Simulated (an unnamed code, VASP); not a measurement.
# ZnAg in two plane-wave programs

Wanted: the spread between two codes on one cell, functional and k mesh. The two relaxations start from unlike cells of this crystal (the structure described is the unnamed code's start), so only their ends are compared.

Calculated with the unnamed code; plane waves, with VASP 6.6.1 beside it; BLYP with D3(BJ).

**1. The structure**

The structure is cubic, space group Pm-3m (No. 221). The conventional cell has a = 3.156 Å, b = 3.156 Å, c = 3.156 Å, α = 90.00°, β = 90.00°, γ = 90.00°. Nearest to Zn lie 8 Ag at 2.73 Å. Nearest to Ag lie 8 Zn at 2.73 Å. Farther neighbours are not listed.

Structure file:

```xyz
2
Lattice="3.1560 0.0000 0.0000 0.0000 3.1560 0.0000 0.0000 0.0000 3.1560" Properties=species:S:1:pos:R:3 pbc="T T T"
Zn    1.5780    1.5780    1.5780
Ag    0.0000    0.0000    0.0000
```

**2. VASP: relaxation of cell and atoms, BLYP with D3(BJ)**

The relaxed volume is the usual yardstick between codes: in a stiff, nearly cubic crystal its relative difference is about their pressure difference at one cell divided by the bulk modulus.

Lines of VASP's logs that name or quote its potential files are left out.

INCAR reads:

```
SYSTEM = ZnAg
PREC = Accurate
ENCUT = 500
EDIFF = 1E-07
NELM = 120
ISMEAR = 0
SIGMA = 0.1
LREAL = .FALSE.
ALGO = Normal
GGA = B5
ALDAX = 1
AGGAX = 1
AGGAC = 1
ALDAC = 0
IVDW = 12
VDW_S6 = 1
VDW_S8 = 2.6996
VDW_A1 = 0.4298
VDW_A2 = 4.2359
NBANDS = 17
LASPH = .TRUE.
LORBIT = 11
LWAVE = .FALSE.
LCHARG = .FALSE.
ISIF = 3
IBRION = 2
NSW = 80
EDIFFG = -0.005
GGA_COMPAT = .FALSE.
NELMIN = 4
```

POSCAR reads:

```
ZnAg
1.0
    3.1348293122      0.0000000000      0.0000000000
    0.0000000000      3.1348293122      0.0000000000
    0.0000000000      0.0000000000      3.1348293122
Zn Ag
1 1
Direct
    0.5000000000      0.5000000000      0.5000000000
    0.0000000000      0.0000000000      0.0000000000
```

KPOINTS reads:

```
Automatic mesh
0
Gamma
12 12 12
0 0 0
```

The projector-augmented-wave data sets are Zn and Ag (PBE family, release 64).

On the command line:

```console
$ mpirun -np 1 vasp_std
```

Numbers of over 12 decimals in the logs are rounded to 6 here.

Log:

```text
[banner, memory and clock lines left out]
running    1 mpi-ranks, on    1 nodes
 distrk:  each k-point on    1 cores,    1 groups
 distr:  one band on    1 cores,    1 groups

 POSCAR found type information on POSCAR ZnAg
 POSCAR found :  2 types and       2 ions
|                                                                             |
|               ----> ADVICE to this user running VASP <----                  |
|                                                                             |
|     You enforced a specific xc type in the INCAR file but a different       |
|     [... a line on the potential file left out ...]
|     I HOPE YOU KNOW WHAT YOU ARE DOING!                                     |
|                                                                             |

 LDA part: xc-table for (Slater(with rela. corr.)+VWN5), standard interpolation
 POSCAR, INCAR and KPOINTS ok, starting setup
 FFT: planning ... GRIDC
 FFT: planning ... GRID_SOFT
 FFT: planning ... GRID
 WAVECAR not read
 entering main loop
       N       E                     dE             d eps       ncg     rms          rms(c)
DAV:   1     0.119748298199E+03    0.11975E+03   -0.11345E+04  2952   0.171E+03
DAV:   2     0.101871677763E+01   -0.11873E+03   -0.11438E+03  2907   0.306E+02
DAV:   3    -0.278401133843E+01   -0.38027E+01   -0.37857E+01  3132   0.637E+01
DAV:   4    -0.280987902147E+01   -0.25868E-01   -0.25862E-01  3263   0.462E+00
DAV:   5    -0.281014577627E+01   -0.26675E-03   -0.26675E-03  3131   0.480E-01    0.647E+00
DAV:   6    -0.236605642255E+01    0.44409E+00   -0.16494E+00  3049   0.164E+01    0.403E+00
DAV:   7    -0.234832348003E+01    0.17733E-01   -0.27962E-02  3512   0.344E+00    0.225E+00
DAV:   8    -0.233965167245E+01    0.86718E-02   -0.61256E-03  3071   0.889E-01    0.899E-02
DAV:   9    -0.233967304714E+01   -0.21375E-04   -0.17721E-04  3367   0.156E-01    0.446E-02
DAV:  10    -0.233969997966E+01   -0.26933E-04   -0.45556E-05  2999   0.104E-01    0.131E-02
DAV:  11    -0.233969929410E+01    0.68556E-06   -0.70593E-06  3085   0.737E-02    0.242E-03
DAV:  12    -0.233969933329E+01   -0.39195E-07   -0.22411E-07  2963   0.940E-03
   1 F= -.46768423E+01 E0= -.46757816E+01  d E =-.467684E+01
 curvature:   0.00 expect dE= 0.000E+00 dE for cont linesearch  0.000E+00
 trial: gam= 0.00000 g(F)=  0.000E+00 g(S)=  0.196E-04 ort = 0.000E+00 (trialstep = 0.100E+01)
 search vector abs. value=  0.196E-04
 bond charge predicted
       N       E                     dE             d eps       ncg     rms          rms(c)
DAV:   1    -0.233727477894E+01    0.24245E-02   -0.56686E-03  2947   0.125E+00    0.144E-01
DAV:   2    -0.233684716821E+01    0.42761E-03   -0.13252E-03  3008   0.708E-01    0.464E-02
DAV:   3    -0.233682489550E+01    0.22273E-04   -0.24700E-05  3047   0.525E-02    0.281E-02
DAV:   4    -0.233681626798E+01    0.86275E-05   -0.56155E-06  3875   0.636E-02    0.345E-03
DAV:   5    -0.233681612392E+01    0.14406E-06   -0.13019E-06  3025   0.197E-02    0.113E-03
DAV:   6    -0.233681603840E+01    0.85520E-07   -0.76213E-08  1485   0.266E-03
   2 F= -.46768308E+01 E0= -.46757747E+01  d E =0.115324E-04
 trial-energy change:    0.000012  1 .order    0.000002   -0.000020    0.000023
 step:   0.4544(harm=  0.4544)  dis= 0.00000  next Energy=    -4.676847 (dE=-0.444E-05)
 bond charge predicted
       N       E                     dE             d eps       ncg     rms          rms(c)
DAV:   1    -0.233852882437E+01   -0.17127E-02   -0.16900E-03  2945   0.688E-01    0.783E-02
DAV:   2    -0.233840523969E+01    0.12358E-03   -0.39214E-04  2992   0.384E-01    0.254E-02
DAV:   3    -0.233839747094E+01    0.77687E-05   -0.73038E-06  3032   0.285E-02    0.154E-02
DAV:   4    -0.233839337204E+01    0.40989E-05   -0.16874E-06  3875   0.343E-02    0.188E-03
DAV:   5    -0.233839329938E+01    0.72654E-07   -0.38319E-07  2589   0.106E-02
   3 F= -.46768404E+01 E0= -.46757819E+01  d E =0.184547E-05
 curvature:  -0.23 expect dE=-0.127E-05 dE for cont linesearch -0.127E-05
 trial: gam= 0.00000 g(F)=  0.174E-66 g(S)=  0.559E-05 ort =-0.105E-04 (trialstep = 0.891E+00)
 search vector abs. value=  0.559E-05
 reached required accuracy - stopping structural energy minimisation
```

Hardware: 1 MPI rank of Intel Xeon 6975P-C (Granite Rapids), shared host.

Parts of OUTCAR (step 2):

```text
ion  position               nearest neighbor table
   1  0.500  0.500  0.500-   2 2.71   2 2.71   2 2.71   2 2.71   2 2.71   2 2.71   2 2.71   2 2.71

  LATTYP: Found a simple cubic cell.
 ALAT       =     3.1348293122

 Subroutine GETGRP returns: Found 48 space group operations
 (whereof 48 operations were pure point group operations)

The static configuration has the point symmetry O_h .

 Found     84 irreducible k-points:

   k-points           NKPTS =     84   k-points in BZ     NKDIM =     84   number of bands    NBANDS=     17

   dimension x,y,z NGX =    24 NGY =   24 NGZ =   24
   dimension x,y,z NGXF=    48 NGYF=   48 NGZF=   48

   ENCUT  =  500.0 eV  36.75 Ry    6.06 a.u.   5.72  5.72  5.72*2*pi/ulx,y,z

   NELECT =      23.0000    total number of electrons

 k-points in reciprocal lattice and weights: Automatic mesh
   0.00000000  0.00000000  0.00000000       0.001
   0.08333333  0.00000000  0.00000000       0.003
   0.16666667  0.00000000  0.00000000       0.003
   0.25000000  0.00000000  0.00000000       0.003
   0.33333333  0.00000000  0.00000000       0.003
   0.41666667  0.00000000  0.00000000       0.003
   0.50000000  0.00000000  0.00000000       0.002
   0.08333333  0.08333333  0.00000000       0.007
   0.16666667  0.08333333  0.00000000       0.014
[...]
0.50000000  0.50000000  0.41666667       0.003
   0.50000000  0.50000000  0.50000000       0.001

 Edisp (eV)   -2.34001

 average (electrostatic) potential at core
       1 -32.9622       2 -73.1085

 E-fermi :   7.1393

 k-point     1 :       0.0000    0.0000    0.0000
  band No.  band energies     occupation
    ...
      7       1.4658      2.00000
      8       1.4658      2.00000
      9       2.6353      2.00000
     10       2.6353      2.00000
     11       2.6353      2.00000
     12      12.4877      0.00000
     13      12.4877      0.00000
     14      12.4877      0.00000
     15      17.3652      0.00000
     16      18.6494      0.00000
    ...

 k-point     2 :       0.0833    0.0000    0.0000
  band No.  band energies     occupation
    ...
      7       1.4503      2.00000
      8       1.4940      2.00000
      9       2.5736      2.00000
     10       2.5736      2.00000
     11       2.6264      2.00000
     12      11.5655      0.00000
     13      12.6839      0.00000
     14      12.6839      0.00000
     15      17.7063      0.00000
     16      18.6375      0.00000
    ...

 k-point     3 :       0.1667    0.0000    0.0000
  band No.  band energies     occupation
    ...
      7       1.4061      2.00000
      8       1.5735      2.00000
      9       2.4109      2.00000
     10       2.4109      2.00000
     11       2.6017      2.00000
     12       9.7886      0.00000
     13      13.2501      0.00000
     14      13.2501      0.00000
     15      17.9385      0.00000
     16      18.6032      0.00000
    ...

 Edisp (eV)   -2.33845

  Total       0.00879     0.00879     0.00879     0.00000     0.00000     0.00000
  in kB       0.45726     0.45726     0.45726     0.00000     0.00000     0.00000
  external pressure =        0.46 kB  Pullay stress =        0.00 kB

  energy-cutoff  :      500.00
  volume of cell :       30.79
      direct lattice vectors                 reciprocal lattice vectors
     3.134264560  0.000000000 -0.000000000     0.319054113  0.000000000 -0.000000000
    -0.000000000  3.134264560 -0.000000000     0.000000000  0.319054113  0.000000000
     0.000000000 -0.000000000  3.134264560     0.000000000  0.000000000  0.319054113

 POSITION                                       TOTAL-FORCE (eV/Angst)
 -----------------------------------------------------------------------------------
      1.56713      1.56713      1.56713        -0.000000     -0.000000      0.000000
      0.00000      0.00000      0.00000         0.000000      0.000000      0.000000
 -----------------------------------------------------------------------------------
    total drift:                                0.000000      0.000000     -0.000000

  FREE ENERGIE OF THE ION-ELECTRON SYSTEM (eV)
  ---------------------------------------------------
  free  energy   TOTEN  =        -4.6768404478 eV

  energy  without entropy=       -4.6747233728  energy(sigma->0) =       -4.67578191

 reached required accuracy - stopping structural energy minimisation

 total charge
# of ion       s       p       d       tot
------------------------------------------
    1        0.590   0.443   9.762  10.795
    2        0.450   0.379   9.149   9.979
--------------------------------------------------
tot          1.041   0.822  18.911  20.774

[... 3 further parts left out ...]
```

CONTCAR:

```
ZnAg
   1.00000000000000
     3.1342645604102546    0.0000000000000000   -0.0000000000000000
    -0.0000000000000000    3.1342645604102546   -0.0000000000000000
     0.0000000000000000   -0.0000000000000000    3.1342645604102546
  Zn              Ag
     1     1
Direct
     0.5000000000000000    0.5000000000000000    0.5000000000000000
     0.0000000000000000    0.0000000000000000    0.0000000000000000
```

This run has no spin polarisation. Its electron count is odd, so without a moment it is a metal by construction. Dispersion corrections of this kind ignore metallic screening and tend to overbind metals. The run keeps the 48 symmetry operations of its start, so it cannot find a distortion of lower symmetry.

**3. The unnamed code: relaxation of cell and atoms, BLYP with D3(BJ)**

The unnamed code runs on its default PAW (the set named soft_2) files.

Its own start cell and the same functional (in two slightly different forms), mesh and smearing now go to the unnamed code, which takes its cutoff from its data sets.

input.yaml reads:

```yaml
crystal:
  lattice:
    - [3.156, 0.0, 0.0]
    - [0.0, 3.156, 0.0]
    - [0.0, 0.0, 3.156]
  atoms:
    - { symbol: Zn, position: [0.5, 0.5, 0.5] }
    - { symbol: Ag, position: [0.0, 0.0, 0.0] }
kpoints:
  mp_grid: { grid: [12, 12, 12] }
hamiltonian:
  xc: blyp
  dispersion: d3bj
scf:
  occupations: { method: gaussian, width: 0.1 }
output:
  forces: true
  stress: true
  eigenvalues: true
relax:
  adjacent_minimum: "off"
  f_tol: 0.005
  max_steps: 60
  cell: { stress_tol: 0.03 }
```

On the command line:

```console
$ dft run input.yaml --threads 4 --pin off --max-ram 8192MiB --backend cpu --events-out ev --progress --plain --runs-dir out
```

Log:

```text
Engine: dft, aarch64-unknown-linux-gnu
Pseudopotentials: kind: paw
Pseudopotential: Zn, paw, valence charge 12, recommended cutoff 420 eV (normal), Zn.paw
Pseudopotential: Ag, paw, valence charge 19, recommended cutoff 420 eV (normal), Ag.paw
Functional definition: BLYP
  parameter beta = 0.0042
  parameter a = 0.04918
  parameter b = 0.132
  parameter c = 0.2533
  parameter d = 0.349
  exchange = b88_x(beta = beta)
  correlation = lyp_c(a = a, b = b, c = c, d = d)
Crystal: 2 atoms, lattice volume = 31.435 Å³
Basis set: ecut = 420 eV, 619 PW (Γ), exchange–correlation on 48×48×48 points (8 copies of the dense FFT grid, shifted against one another)
Bands: 20, of which v1, the nominal top of the filled ones, is band 16 counted from 1 (15 counted from 0)
Symmetry: 48 space group operations
Space group: Pm-3m (ITA 221), of the structure as read, at distance tolerance 3.2e-5 Å
k-points: 84 of 1728
Non-local potential: Zn, projectors of the file, l = 0: 2, l = 1: 2, l = 2: 3, l = 3: 1
Non-local potential: Ag, projectors of the file, l = 0: 3, l = 1: 2, l = 2: 2, l = 3: 1
PAW form: soft (Blöchl's): semilocal exchange-correlation on the pseudo side does not see the compensation charge
PAW frozen core: Zn, regenerated for the run's functional, and the local potential with it (the file was generated under x = pbe(κ = 0.804, μ = 0.219515), c = pbe(β = 0.066725))
PAW frozen core: Ag, regenerated for the run's functional, and the local potential with it (the file was generated under x = pbe(κ = 0.804, μ = 0.219515), c = pbe(β = 0.066725))
PAW one-centre angular grid: Zn, 590 points (default); XC on 64 Gauss nodes
PAW one-centre angular grid: Ag, 590 points (default); XC on 64 Gauss nodes
Initial density: superposition of atomic densities (neutral atoms: chi_scale 0, normalization atom), corrected by the library's trained network
Initial wavefunctions: pseudopotential atomic-orbital guess
Functional: x = b88, c = lyp
SCF iter   1: F=—  HF=-10936.401528 eV  |F-HF|=—  |Δ(HF+E_count)|=         —  Δρ=7.16e-3  dr2=1.39e-2  ethr=1.77e-3  ⟨swp⟩=5.2  Hψ=7102  notcnv=0
preconditioner: auto → none  [metal: Δε(μ)=0.097 eV  Ē_g=12.946 eV  σ=0.100 eV  W_gap=0.47  n_scr=6 (ndim 8)  ℏωp=31.8 eV  f_vac=0.000  D(μ)=0.47/eV (n_scr^D=0)  sad-step TF]
SCF iter   2: F=—  HF=-10936.401608 eV  |F-HF|=—  |Δ(HF+E_count)|=   7.94e-5  Δρ=4.32e-3  dr2=4.59e-3  ethr=4.50e-5  ⟨swp⟩=1.0  Hψ=2354  notcnv=0
SCF iter   3: F=—  HF=-10936.402468 eV  |F-HF|=—  |Δ(HF+E_count)|=   8.60e-4  Δρ=2.13e-3  dr2=1.57e-3  ethr=1.48e-5  ⟨swp⟩=2.7  Hψ=2483  notcnv=0
SCF iter   4: F=—  HF=-10936.402159 eV  |F-HF|=—  |Δ(HF+E_count)|=   3.09e-4  Δρ=7.23e-4  dr2=1.39e-4  ethr=5.07e-6  ⟨swp⟩=2.2  Hψ=2300  notcnv=0
SCF iter   5: F=—  HF=-10936.402135 eV  |F-HF|=—  |Δ(HF+E_count)|=   2.42e-5  Δρ=4.69e-4  dr2=3.46e-5  ethr=4.49e-7  ⟨swp⟩=2.0  Hψ=2578  notcnv=0
SCF iter   6: F=—  HF=-10936.402137 eV  |F-HF|=—  |Δ(HF+E_count)|=   2.12e-6  Δρ=1.02e-4  dr2=1.32e-6  ethr=1.12e-7  ⟨swp⟩=2.5  Hψ=2904  notcnv=0
SCF iter   7: F=-10936.402137 eV  HF=-10936.402137 eV  |F-HF|=1.94e-8  |Δ(HF+E_count)|=   7.39e-8  Δρ=1.06e-5  dr2=3.09e-8  ethr=3.23e-10  ⟨swp⟩=4.1  Hψ=7144  notcnv=0
SCF 1 converged in 7 iterations: F = -10936.402137 eV  dr2 = 3.09e-8
  greatest PAW one-centre occupation: 1.002 electrons in one spin orbital (limit 2), on the Ag atom at site 1 (counted from 0), in its partial waves of l = 0
relax step   1: F+E_penalty+E_count = -10936.40213700 eV  Δ(F+E_penalty+E_count) = +0.000e0 eV  max|allowed force component| = 3.464e-29 eV/Å  Δτ_max = 0.0000 Å  P = -2.424 GPa  Ω = 31.435 Å³  (7 SCF iters, dr2 threshold 1.00e-7 eV, accepted)
[...]
relax step   2: F+E_penalty+E_count = -10936.40822668 eV  Δ(F+E_penalty+E_count) = -6.090e-3 eV  max|allowed force component| = 1.039e-29 eV/Å  Δτ_max = 0.0000 Å  P = +0.485 GPa  Ω = 30.530 Å³  energy of the carried Pulay correction = +3.442e-4 eV  (5 SCF iters, dr2 threshold 2.00e-7 eV, accepted)
[...]
relax step   3: F+E_penalty+E_count = -10936.40837846 eV  Δ(F+E_penalty+E_count) = -1.518e-4 eV  max|allowed force component| = 3.353e-29 eV/Å  Δτ_max = 0.0000 Å  P = -0.029 GPa  Ω = 30.677 Å³  energy of the carried Pulay correction = +2.875e-4 eV  (5 SCF iters, dr2 threshold 2.00e-7 eV, accepted)
[...]
relax step   4: F+E_penalty+E_count = -10936.40807315 eV  Δ(F+E_penalty+E_count) = +3.053e-4 eV  max|allowed force component| = 1.026e-29 eV/Å  Δτ_max = 0.0000 Å  P = -0.025 GPa  Ω = 30.677 Å³  stress off target by 2.46e-2 GPa  SCF on the basis re-selected at this cell (its energy is not comparable with the rows above)  (6 SCF iters)
basis re-selected at this cell: Δ(F+E_penalty+E_count) = +3.053e-4 eV, ΔP = +0.004 GPa vs the last step (what re-selecting the basis moved, of the pressure what is left beyond the Pulay correction that the steps carried, after the strain that the cell walked since its last selection, with what the two solves' SCF thresholds leave and, on support functions, any second-order correction that the steps lacked; it is no m [...]
SCF converged after 6 iterations
Free energy (F): -10936.408073 eV
Harris-Foulkes:  -10936.408073 eV  (|F-HF|=3.64e-12)
Internal energy: -10936.405959 eV  (E = F + TS)
E sigma→0 (E₀):  -10936.407016 eV
Entropy (-TS):   -0.002114 eV (-1.057 meV/atom)
Fermi energy:    16.046180 eV
--- Per-component energies (eV) ---
  E_band       = -166.980448
  E_kinetic    = 660.753686
  E_local      = -3708.150177  (includes V_loc(G=0)·N_el)
  E_nonlocal   = 686.275325
  E_hartree    = 1639.270891
  E_xc         = -319.808568
  E_vxc        = -283.941658  (∫ρ·V_xc dr)
  E_paw        = -5755.940181  (= ΣΔE_a)
  E_vpaw       = -800.459294  (= ΣTr[D̂ρ^β])
  E_aug_tail   = -0.000155  (compensation charges beyond the density's cutoff)
  E_ewald      = -4136.477312
  E_disp       = -2.347547  (pairwise vdW)
  E_core_change = 0.018079  (= ΣΔE_core)
  E_smearing   = -0.002114  (= −TS)
  E_closure    = -0.000000  (closes the sum)
  Σ components = -10936.408073   (vs F -10936.408073, Δ=0.00e0)
--- Forces (eV/Å), atoms counted from 1 ---
  atom   1  Zn     0.00000000    -0.00000000     0.00000000
  atom   2  Ag     0.00000000    -0.00000000     0.00000000
  max |Σ_I F_I| component: 2.18e-29 eV/Å
--- Stress (GPa, compression-positive) ---
       -0.024636      -0.000000      -0.000000
       -0.000000      -0.024636       0.000000
       -0.000000       0.000000      -0.024636
  P = ⅓ Tr σ = -0.0246 GPa (-0.246 kbar)
--- Band table (eV; the first three rows and the last of 84) ---
  k-point 0: bands = [... 12 lower, 11.5630, 11.5630, 11.5630, 21.3900, 21.3900, 21.3900, 26.2786, 27.5407]
  k-point 1: bands = [... 12 lower, 11.5005, 11.5005, 11.5538, 20.4686, 21.5874, 21.5874, 26.6203, 27.5278]
  k-point 2: bands = [... 12 lower, 11.3355, 11.3355, 11.5282, 18.6918, 22.1568, 22.1568, 26.8480, 27.4902]
  k-point 83: bands = [... 12 lower, 11.9596, 11.9596, 17.4995, 20.2988, 20.2988, 20.2988, 20.9184, 20.9184]
--- Relaxed structure (3 steps of the walk, 3 accepted, 1 SCFs on fresh bases) ---
  F+E_penalty+E_count = -10936.40807315 eV   max|allowed force component| = 1.026e-29 eV/Å   (the final SCF, on the basis selected at the relaxed cell)
  cell:  # Å, volume = 30.6774 Å³
    - [3.130444, 0, 0]
    - [0, 3.130444, 0.0]
    - [0, 0.0, 3.130444]
  atoms:
    - { symbol: Zn, position: [0.500000, 0.500000, 0.500000] }
    - { symbol: Ag, position: [0, 0, 0] }
```

Wall time 3.8 s (4 threads of Arm Neoverse V1, shared host); peak memory 0.38 GiB.

The column dr2 measures how far the density is from self-consistency, as an energy; F and HF (Harris–Foulkes) agree once it is small.

**4. Side by side**

Known differences besides the potentials themselves: the data sets hold 31 valence electrons in the unnamed code (on its default PAW (the set named soft_2) files) and 23 in VASP; the cutoff is 420 eV in the unnamed code and 500 eV in VASP; the unnamed code makes its cores anew for this functional, VASP keeps those of its PBE data sets; VASP's log shows a relativistic correction to its local exchange, the unnamed code's none; the unnamed code adds a Pulay correction to the stress that steers its cell, VASP none. Total energies have different zeros and are not compared.

Both answers:

| quantity | unnamed code | VASP | difference |
| --- | --- | --- | --- |
| volume (Å³) | 30.68 | 30.79 | -0.37 % |
| edge a after relaxation, in the typed setting (Å) | 3.130 | 3.134 | -0.12 % |

**5. Summary of results**

```json
{
  "difference in volume (relaxation of cell and atoms, BLYP with D3(BJ))": "-0.37 %"
}
```

**Reading.** The difference in volume is -0.37 % (relaxation of cell and atoms, BLYP with D3(BJ)), within the 1.2 % picked in this series as the mark of a large difference, as far as the stopping tolerances let one tell. The data sets hold unlike numbers of valence electrons (31 in the unnamed code and 23 in VASP), so part of the differences may come from the potentials. 1 further pair of this series is not shown here. Such differences can come from data sets, numerical settings and the points named under the comparisons, not from the functional's error against experiment.

[Lines on the potential files, build, host, timing and source positions are cut from VASP's logs without a mark.]

[Logs are printed without paths, hosts, clocks, repeated set-up lines and the standing remarks that a program may print on its own settings, such as how far it seeks lower states.]

[Hosts, paths, dates, database ids (printed as entryN), source tags and the programs' standing remarks are cut or masked in the printed files.]

[VASP runs that did not converge can be left out without a line of their own.]
